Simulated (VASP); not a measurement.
# NiGe: structure and properties in VASP, part 2 of 9

What structure does NiGe take at this level, and what are its properties? The start is a cell from a database of measured crystal structures.

VASP 6.6.1; optB86b-vdW, DFT+U (Ni d 4 eV), spin-polarised from a ferromagnetic start; plane waves and PAW (Ni, Ge_d).

So far: The structure; Full relaxation (optB86b-vdW + U).

## 2. Full relaxation (optB86b-vdW + U) (continued)

OUTCAR, selected parts (step 2):

```text
ion  position               nearest neighbor table
   1  0.995  0.750  0.190-   8 2.33   6 2.40   6 2.40   7 2.46   7 2.46   5 2.49   4 2.78   4 2.78
                             2 2.80   2 2.80
   2  0.005  0.250  0.810-   7 2.33   5 2.40   5 2.40   8 2.46   8 2.46   6 2.49   3 2.78   3 2.78
                             1 2.80   1 2.80
   3  0.505  0.250  0.690-   6 2.33   8 2.40   8 2.40   5 2.46   5 2.46   7 2.49   2 2.78   2 2.78
                             4 2.80   4 2.80
   4  0.495  0.750  0.310-   5 2.33   7 2.40   7 2.40   6 2.46   6 2.46   8 2.49   1 2.78   1 2.78
                             3 2.80   3 2.80
   5  0.812  0.750  0.583-   4 2.33   2 2.40   2 2.40   3 2.46   3 2.46   1 2.49   6 2.82   6 2.82

  LATTYP: Found a simple orthorhombic cell.
 ALAT       =     3.4280000000
 B/A-ratio  =     1.5697199533
 C/A-ratio  =     1.6951575263

 Subroutine GETGRP returns: Found  8 space group operations
 (whereof  2 operations were pure point group operations)

The static configuration has the point symmetry S_2 .
 The point group associated with its full space group is D_2h.

 Found     45 irreducible k-points:

   k-points           NKPTS =     45   k-points in BZ     NKDIM =     45   number of bands    NBANDS=     66

   dimension x,y,z NGX =    36 NGY =   24 NGZ =   40
   dimension x,y,z NGXF=    72 NGYF=   48 NGZF=   80

   ENCUT  =  410.0 eV  30.13 Ry    5.49 a.u.   8.88  5.66  9.59*2*pi/ulx,y,z

   NELECT =      96.0000    total number of electrons

 k-points in reciprocal lattice and weights: Automatic mesh
   0.00000000  0.00000000  0.00000000       0.005
   0.20000000  0.00000000  0.00000000       0.010
   0.40000000  0.00000000  0.00000000       0.010
   0.00000000  0.12500000  0.00000000       0.010
   0.20000000  0.12500000  0.00000000       0.020
   0.40000000  0.12500000  0.00000000       0.020
   0.00000000  0.25000000  0.00000000       0.010
   0.20000000  0.25000000  0.00000000       0.020
   0.40000000  0.25000000  0.00000000       0.020
[...]
0.20000000  0.50000000  0.40000000       0.020
   0.40000000  0.50000000  0.40000000       0.020

atom =   1  type =  1  l = 2

 onsite density matrix

spin component  1

  0.8597 -0.0383  0.0000  0.0000 -0.0000
 -0.0383  0.8479 -0.0000  0.0000 -0.0000
  0.0000 -0.0000  0.8876  0.0246  0.0125
  0.0000  0.0000  0.0246  0.8725  0.0210
 -0.0000 -0.0000  0.0125  0.0210  0.8934

spin component  2

 occupancies and eigenvectors

  o =  0.8151  v =  0.0000  0.0000  0.0000  0.0000  0.0000  0.6509  0.7592 -0.0000 -0.0000  0.0000      0.0000  0.0000  0.0000  0.0000  0.0000  0.0000  0.0000  0.0000  0.0000  0.0000
  o =  0.8151  v =  0.6509  0.7592 -0.0000 -0.0000  0.0000  0.0000  0.0000  0.0000  0.0000  0.0000      0.0000  0.0000  0.0000  0.0000  0.0000  0.0000  0.0000  0.0000  0.0000  0.0000
  o =  0.8515  v =  0.0000  0.0000  0.0000  0.0000  0.0000  0.0000 -0.0000  0.4740 -0.8356  0.2776      0.0000  0.0000  0.0000  0.0000  0.0000  0.0000  0.0000  0.0000  0.0000  0.0000
  o =  0.8515  v =  0.0000 -0.0000  0.4740 -0.8356  0.2776  0.0000  0.0000  0.0000  0.0000  0.0000      0.0000  0.0000  0.0000  0.0000  0.0000  0.0000  0.0000  0.0000  0.0000  0.0000
  o =  0.8785  v =  0.0000 -0.0000 -0.6623 -0.1306  0.7378  0.0000  0.0000  0.0000  0.0000  0.0000      0.0000  0.0000  0.0000  0.0000  0.0000  0.0000  0.0000  0.0000  0.0000  0.0000
  o =  0.8785  v =  0.0000  0.0000  0.0000  0.0000  0.0000  0.0000 -0.0000 -0.6623 -0.1306  0.7378      0.0000  0.0000  0.0000  0.0000  0.0000  0.0000  0.0000  0.0000  0.0000  0.0000
  o =  0.8926  v = -0.7592  0.6509 -0.0000 -0.0000  0.0000  0.0000  0.0000  0.0000  0.0000  0.0000      0.0000  0.0000  0.0000  0.0000  0.0000  0.0000  0.0000  0.0000  0.0000  0.0000
  o =  0.8926  v =  0.0000  0.0000  0.0000  0.0000  0.0000 -0.7592  0.6509 -0.0000 -0.0000  0.0000      0.0000  0.0000  0.0000  0.0000  0.0000  0.0000  0.0000  0.0000  0.0000  0.0000
  o =  0.9234  v =  0.0000 -0.0000  0.5802  0.5336  0.6153  0.0000  0.0000  0.0000  0.0000  0.0000      0.0000  0.0000  0.0000  0.0000  0.0000  0.0000  0.0000  0.0000  0.0000  0.0000
  o =  0.9234  v =  0.0000  0.0000  0.0000  0.0000  0.0000  0.0000 -0.0000  0.5802  0.5336  0.6153      0.0000  0.0000  0.0000  0.0000  0.0000  0.0000  0.0000  0.0000  0.0000  0.0000

atom =   2  type =  1  l = 2

 onsite density matrix

spin component  1

spin component  2

 occupancies and eigenvectors

  o =  0.8151  v =  0.0000  0.0000  0.0000  0.0000  0.0000  0.6509  0.7592 -0.0000 -0.0000  0.0000      0.0000  0.0000  0.0000  0.0000  0.0000  0.0000  0.0000  0.0000  0.0000  0.0000
  o =  0.8151  v =  0.6509  0.7592 -0.0000 -0.0000  0.0000  0.0000  0.0000  0.0000  0.0000  0.0000      0.0000  0.0000  0.0000  0.0000  0.0000  0.0000  0.0000  0.0000  0.0000  0.0000
  o =  0.8515  v =  0.0000  0.0000  0.0000  0.0000  0.0000  0.0000 -0.0000  0.4740 -0.8356  0.2776      0.0000  0.0000  0.0000  0.0000  0.0000  0.0000  0.0000  0.0000  0.0000  0.0000
  o =  0.8515  v =  0.0000 -0.0000  0.4740 -0.8356  0.2776  0.0000  0.0000  0.0000  0.0000  0.0000      0.0000  0.0000  0.0000  0.0000  0.0000  0.0000  0.0000  0.0000  0.0000  0.0000
  o =  0.8785  v =  0.0000 -0.0000 -0.6623 -0.1306  0.7378  0.0000  0.0000  0.0000  0.0000  0.0000      0.0000  0.0000  0.0000  0.0000  0.0000  0.0000  0.0000  0.0000  0.0000  0.0000
  o =  0.8785  v =  0.0000  0.0000  0.0000  0.0000  0.0000  0.0000 -0.0000 -0.6623 -0.1306  0.7378      0.0000  0.0000  0.0000  0.0000  0.0000  0.0000  0.0000  0.0000  0.0000  0.0000
  o =  0.8926  v = -0.7592  0.6509 -0.0000 -0.0000  0.0000  0.0000  0.0000  0.0000  0.0000  0.0000      0.0000  0.0000  0.0000  0.0000  0.0000  0.0000  0.0000  0.0000  0.0000  0.0000
  o =  0.8926  v =  0.0000  0.0000  0.0000  0.0000  0.0000 -0.7592  0.6509 -0.0000 -0.0000  0.0000      0.0000  0.0000  0.0000  0.0000  0.0000  0.0000  0.0000  0.0000  0.0000  0.0000
  o =  0.9234  v =  0.0000  0.0000 -0.5802 -0.5336 -0.6153  0.0000  0.0000  0.0000  0.0000  0.0000      0.0000  0.0000  0.0000  0.0000  0.0000  0.0000  0.0000  0.0000  0.0000  0.0000
  o =  0.9234  v =  0.0000  0.0000  0.0000  0.0000  0.0000  0.0000  0.0000 -0.5802 -0.5336 -0.6153      0.0000  0.0000  0.0000  0.0000  0.0000  0.0000  0.0000  0.0000  0.0000  0.0000

atom =   3  type =  1  l = 2

 onsite density matrix

spin component  1

  0.8597  0.0383  0.0000  0.0000  0.0000
  0.0383  0.8479 -0.0000  0.0000  0.0000
  0.0000 -0.0000  0.8876 -0.0246  0.0125
  0.0000  0.0000 -0.0246  0.8725 -0.0210
  0.0000  0.0000  0.0125 -0.0210  0.8934

spin component  2

 occupancies and eigenvectors

[...]
atom =   4  type =  1  l = 2

 onsite density matrix

spin component  1

spin component  2

 occupancies and eigenvectors

  o =  0.8151  v =  0.0000  0.0000  0.0000  0.0000  0.0000 -0.6509  0.7592  0.0000  0.0000  0.0000      0.0000  0.0000  0.0000  0.0000  0.0000  0.0000  0.0000  0.0000  0.0000  0.0000
  o =  0.8151  v = -0.6509  0.7592  0.0000  0.0000  0.0000  0.0000  0.0000  0.0000  0.0000  0.0000      0.0000  0.0000  0.0000  0.0000  0.0000  0.0000  0.0000  0.0000  0.0000  0.0000
  o =  0.8515  v =  0.0000  0.0000  0.0000  0.0000  0.0000  0.0000 -0.0000  0.4740  0.8356  0.2776      0.0000  0.0000  0.0000  0.0000  0.0000  0.0000  0.0000  0.0000  0.0000  0.0000
  o =  0.8515  v =  0.0000 -0.0000  0.4740  0.8356  0.2776  0.0000  0.0000  0.0000  0.0000  0.0000      0.0000  0.0000  0.0000  0.0000  0.0000  0.0000  0.0000  0.0000  0.0000  0.0000
  o =  0.8785  v =  0.0000 -0.0000 -0.6623  0.1306  0.7378  0.0000  0.0000  0.0000  0.0000  0.0000      0.0000  0.0000  0.0000  0.0000  0.0000  0.0000  0.0000  0.0000  0.0000  0.0000
  o =  0.8785  v =  0.0000  0.0000  0.0000  0.0000  0.0000  0.0000 -0.0000 -0.6623  0.1306  0.7378      0.0000  0.0000  0.0000  0.0000  0.0000  0.0000  0.0000  0.0000  0.0000  0.0000
  o =  0.8926  v = -0.7592 -0.6509 -0.0000 -0.0000 -0.0000  0.0000  0.0000  0.0000  0.0000  0.0000      0.0000  0.0000  0.0000  0.0000  0.0000  0.0000  0.0000  0.0000  0.0000  0.0000
  o =  0.8926  v =  0.0000  0.0000  0.0000  0.0000  0.0000 -0.7592 -0.6509 -0.0000 -0.0000 -0.0000      0.0000  0.0000  0.0000  0.0000  0.0000  0.0000  0.0000  0.0000  0.0000  0.0000
  o =  0.9234  v =  0.0000  0.0000 -0.5802  0.5336 -0.6153  0.0000  0.0000  0.0000  0.0000  0.0000      0.0000  0.0000  0.0000  0.0000  0.0000  0.0000  0.0000  0.0000  0.0000  0.0000
  o =  0.9234  v =  0.0000  0.0000  0.0000  0.0000  0.0000  0.0000  0.0000 -0.5802  0.5336 -0.6153      0.0000  0.0000  0.0000  0.0000  0.0000  0.0000  0.0000  0.0000  0.0000  0.0000

 average (electrostatic) potential at core
       1 -81.5553       2 -81.5553       3 -81.5553       4 -81.5553       5 -70.1385
       6 -70.1385       7 -70.1385       8 -70.1385

 E-fermi :   8.9402

 spin component 1
 k-point     1 :       0.0000    0.0000    0.0000
  band No.  band energies     occupation
    ...
     44       6.8015      1.00000
     45       7.1472      1.00000
     46       7.6324      1.00000
     47       7.8349      1.00000
     48       8.0630      1.00000
     49       9.6101      0.00000
     50       9.9273      0.00000
     51      12.9272      0.00000
     52      13.2060      0.00000
     53      13.5173      0.00000
    ...

 k-point     2 :       0.2000    0.0000    0.0000
  band No.  band energies     occupation
    ...
     44       6.8554      1.00000
     45       6.9215      1.00000
     46       7.3204      1.00000
     47       8.0423      1.00000
     48       8.6344      1.00000
     49      10.2677      0.00000
     50      10.9573      0.00000
     51      12.6913      0.00000
     52      13.0544      0.00000
     53      13.1072      0.00000
    ...

 k-point     3 :       0.4000    0.0000    0.0000
  band No.  band energies     occupation
    ...
     42       6.5109      1.00000
     43       6.8060      1.00000
     44       6.8224      1.00000
     45       6.8478      1.00000
     46       6.9599      1.00000
     47       9.0275      0.00672
     48       9.8115      0.00000
     49      10.8732      0.00000
     50      11.2572      0.00000
     51      11.7943      0.00000
    ...

 k-point     4 :       0.0000    0.1250    0.0000
  band No.  band energies     occupation
    ...
     44       6.8162      1.00000
     45       7.3012      1.00000
     46       7.6752      1.00000
     47       7.6880      1.00000
     48       7.9266      1.00000
     49       9.8840      0.00000
     50       9.9719      0.00000
     51      11.3304      0.00000
     52      11.5568      0.00000
     53      12.8971      0.00000
    ...

 k-point     5 :       0.2000    0.1250    0.0000
  band No.  band energies     occupation
    ...
     44       6.8562      1.00000
     45       7.3364      1.00000
     46       7.4157      1.00000
     47       7.7732      1.00000
     48       8.0920      1.00000
     49      10.5357      0.00000
     50      10.7244      0.00000
     51      11.3591      0.00000
     52      11.7580      0.00000
     53      12.4509      0.00000
    ...

 k-point     6 :       0.4000    0.1250    0.0000
  band No.  band energies     occupation
    ...
     43       6.8068      1.00000
     44       6.9183      1.00000
     45       6.9812      1.00000
     46       7.1271      1.00000
     47       8.6618      1.00000
     48       9.1404      0.00000
     49       9.7256      0.00000
     50      11.0176      0.00000
     51      12.2512      0.00000
     52      12.4210      0.00000
    ...

Total vdW correction in eV:     16.8435015

  Total        0.0140207     -0.0142200     -0.0627744      0.0000000      0.0000000      0.0000000
  in kB        0.2165784     -0.2196579     -0.9696805      0.0000000      0.0000000      0.0000000
  external PRESSURE =      -0.3242533 kB  Pullay stress =       0.0000000 kB

  energy-cutoff  :      410.00
  volume of cell :      103.72
      direct lattice vectors                 reciprocal lattice vectors
     5.248352426 -0.000000000  0.000000000     0.190535985 -0.000000000  0.000000000
     0.000000000  3.454053508  0.000000000     0.000000000  0.289514913  0.000000000
     0.000000000  0.000000000  5.721536569     0.000000000  0.000000000  0.174778224

 POSITION                                       TOTAL-FORCE (eV/Angst)
 -----------------------------------------------------------------------------------
      5.21098      2.59054      1.10177        -0.001901      0.000000     -0.005154
      0.03738      0.86351      4.61977         0.001901     -0.000000      0.005154
      2.66155      0.86351      3.96254         0.001901     -0.000000     -0.005154
      2.58680      2.59054      1.75900        -0.001901      0.000000      0.005154
      4.23707      2.59054      3.37747        -0.000099      0.000000     -0.004705
      1.01128      0.86351      2.34406         0.000099     -0.000000      0.004705
      3.63546      0.86351      0.51671         0.000099     -0.000000     -0.004705
      1.61289      2.59054      5.20483        -0.000099      0.000000      0.004705
 -----------------------------------------------------------------------------------
    total drift:                                0.000000      0.000000      0.000000

  FREE ENERGIE OF THE ION-ELECTRON SYSTEM (eV)
  ---------------------------------------------------
  free  energy   TOTEN  =        -9.6496091759 eV

  energy  without entropy=       -9.6485445984  energy(sigma->0) =       -9.64907689

Total vdW correction in eV:     16.8435560

 reached required accuracy - stopping structural energy minimisation

 total charge
# of ion       s       p       d       tot
------------------------------------------
    1        0.455   0.534   8.687   9.677
    2        0.455   0.534   8.687   9.677
    3        0.455   0.534   8.687   9.677
    4        0.455   0.534   8.687   9.677
    5        1.149   1.194  10.088  12.430
    6        1.149   1.194  10.088  12.430
    7        1.149   1.194  10.088  12.430
    8        1.149   1.194  10.088  12.430
--------------------------------------------------
tot          6.416   6.911  75.100  88.427

 magnetization (x)
# of ion       s       p       d       tot
------------------------------------------
    1       -0.000   0.000  -0.000  -0.000
    2       -0.000   0.000  -0.000  -0.000
    3       -0.000   0.000  -0.000  -0.000
    4       -0.000   0.000  -0.000  -0.000
    5        0.000   0.000  -0.000   0.000
    6        0.000   0.000  -0.000   0.000
    7        0.000   0.000  -0.000   0.000
    8        0.000   0.000  -0.000   0.000
--------------------------------------------------
tot          0.000   0.000  -0.000   0.000

[... 1 further part left out ...]
```

The moments of the start collapse, so the state is non-magnetic; other starts or orders were not tried. A U on the itinerant d states of such a compound is hard to justify; it moves the bands at the Fermi level. The PAW data sets were made with PBE, which is usual practice but a small mismatch for other functionals. The run keeps the 8 symmetry operations of its start, so it cannot find a distortion of lower symmetry.

The steps of the relaxation:

| step | energy less that of the first step (eV) | largest force (eV/Å) | pressure (GPa) | volume (Å³) |
| --- | --- | --- | --- | --- |
| 1 | 0.0000 | 0.2950 | -4.92 | 107.19 |
| 2 | -0.0324 | 0.1487 | 4.46 | 100.93 |
| 3 | -0.0651 | 0.2062 | 0.37 | 103.46 |
| 4 | -0.0735 | 0.1232 | 0.16 | 103.53 |
| 5 | -0.0788 | 0.0865 | 0.10 | 103.66 |
| 6 | -0.0831 | 0.0476 | -0.07 | 103.83 |
| 7 | -0.0865 | 0.0575 | -0.70 | 104.25 |
| 8 | -0.0868 | 0.0347 | -0.49 | 104.15 |
| 9 | -0.0868 | 0.0449 | 0.74 | 103.31 |
| 10 | -0.0882 | 0.0372 | 0.19 | 103.72 |
| 11 | -0.0882 | 0.0368 | 0.07 | 103.77 |
| 12 | -0.0882 | 0.0372 | 0.12 | 103.75 |
| 13 | -0.0887 | 0.0242 | -0.14 | 103.84 |
| 14 | -0.0887 | 0.0237 | -0.24 | 103.84 |
| 15 | -0.0887 | 0.0234 | 0.16 | 103.69 |
| 16 | -0.0887 | 0.0239 | 0.07 | 103.76 |
| 17 | -0.0889 | 0.0152 | 0.02 | 103.75 |
| 18 | -0.0890 | 0.0089 | -0.02 | 103.74 |
| 19 | -0.0891 | 0.0055 | -0.03 | 103.72 |

| conventional cell, symmetrised | before | after | change |
| --- | --- | --- | --- |
| a (Å) | 5.381 | 5.248 | -2.5 % |
| b (Å) | 3.428 | 3.454 | +0.8 % |
| c (Å) | 5.811 | 5.722 | -1.5 % |
| volume (Å³/atom) | 13.40 | 12.97 | -3.2 % |

The atoms that moved most (Å, as changes of fractional coordinates times the final cell):

| atom | dx | dy | dz | length |
| --- | --- | --- | --- | --- |
| Ge5 | -0.025 | 0.000 | 0.042 | 0.049 |
| Ge8 | -0.025 | 0.000 | -0.042 | 0.049 |
| Ge7 | 0.025 | 0.000 | 0.042 | 0.049 |
| Ge6 | 0.025 | 0.000 | -0.042 | 0.049 |
| Ni2 | 0.011 | 0.000 | -0.015 | 0.018 |
| Ni4 | -0.011 | 0.000 | -0.015 | 0.018 |
| Ni1 | -0.011 | 0.000 | 0.015 | 0.018 |
| Ni3 | 0.011 | 0.000 | 0.015 | 0.018 |

The relaxed structure:

```xyz
8
Lattice="5.2484 0.0000 0.0000 0.0000 3.4541 0.0000 0.0000 0.0000 5.7215" Properties=species:S:1:pos:R:3 pbc="T T T"
Ni    5.2110    2.5905    1.1018
Ni    0.0374    0.8635    4.6198
Ni    2.6616    0.8635    3.9625
Ni    2.5868    2.5905    1.7590
Ge    4.2371    2.5905    3.3775
Ge    1.0113    0.8635    2.3441
Ge    3.6355    0.8635    0.5167
Ge    1.6129    2.5905    5.2048
```

This step gave:

| Quantity | Value |
| --- | --- |
| electrons | 96 |
| bands | 66 |
| irreducible k points | 45 |
| symmetry operations | 8 |
| free energy (TOTEN) | -9.650 eV |
| energy at zero smearing | -9.649 eV |
| Fermi energy | 8.940 eV |
| pressure | -0.03243 GPa |
| metallic | yes |
| SCF cycles over all ionic steps | 142 |

The spin moment in the PAW sphere vanishes on all atoms.

It ends with a largest force of 0.005 eV/Å and a pressure of -0.03 GPa. The volume lies -3.2 % from that of the database's start, which holds the thermal and zero-point expansion of its experiment.

Measured cost of this study's runs, whether or not they are used above (VASP, optB86b-vdW+U, spin-polarised, NiGe, 8 atoms, cutoff 410 eV), all on 4 MPI ranks of Intel Xeon 6975P-C (Granite Rapids), shared host:

| run | k-mesh | runs | wall time |
| --- | --- | --- | --- |
| cell relaxation | 5×8×5 | 2 | 2.7 to 15 min each |
| SCF | 5×8×5 | 8 | 67 to 90 s each |
| SCF and bands | 5×8×5 | 1 | 3.1 min |
| SCF and DOS | 8×11×7 | 1 | 3 min |

[end of part 2 of 9]

[Lines on the potential files, build, host, timing and source positions are cut from VASP's logs without a mark.]

[Logs are printed without paths, hosts, clocks, repeated set-up lines and the standing remarks that a program may print on its own settings, such as how far it seeks lower states.]

[Hosts, paths, dates, database ids (printed as entryN), source tags and the programs' standing remarks are cut or masked in the printed files.]

[A measured line is paired with the nearest computed mode of its activity, which favours agreement.]

[In band tables of VASP the shares of atoms and orbitals are scaled to a sum of 1 inside the atoms' spheres.]
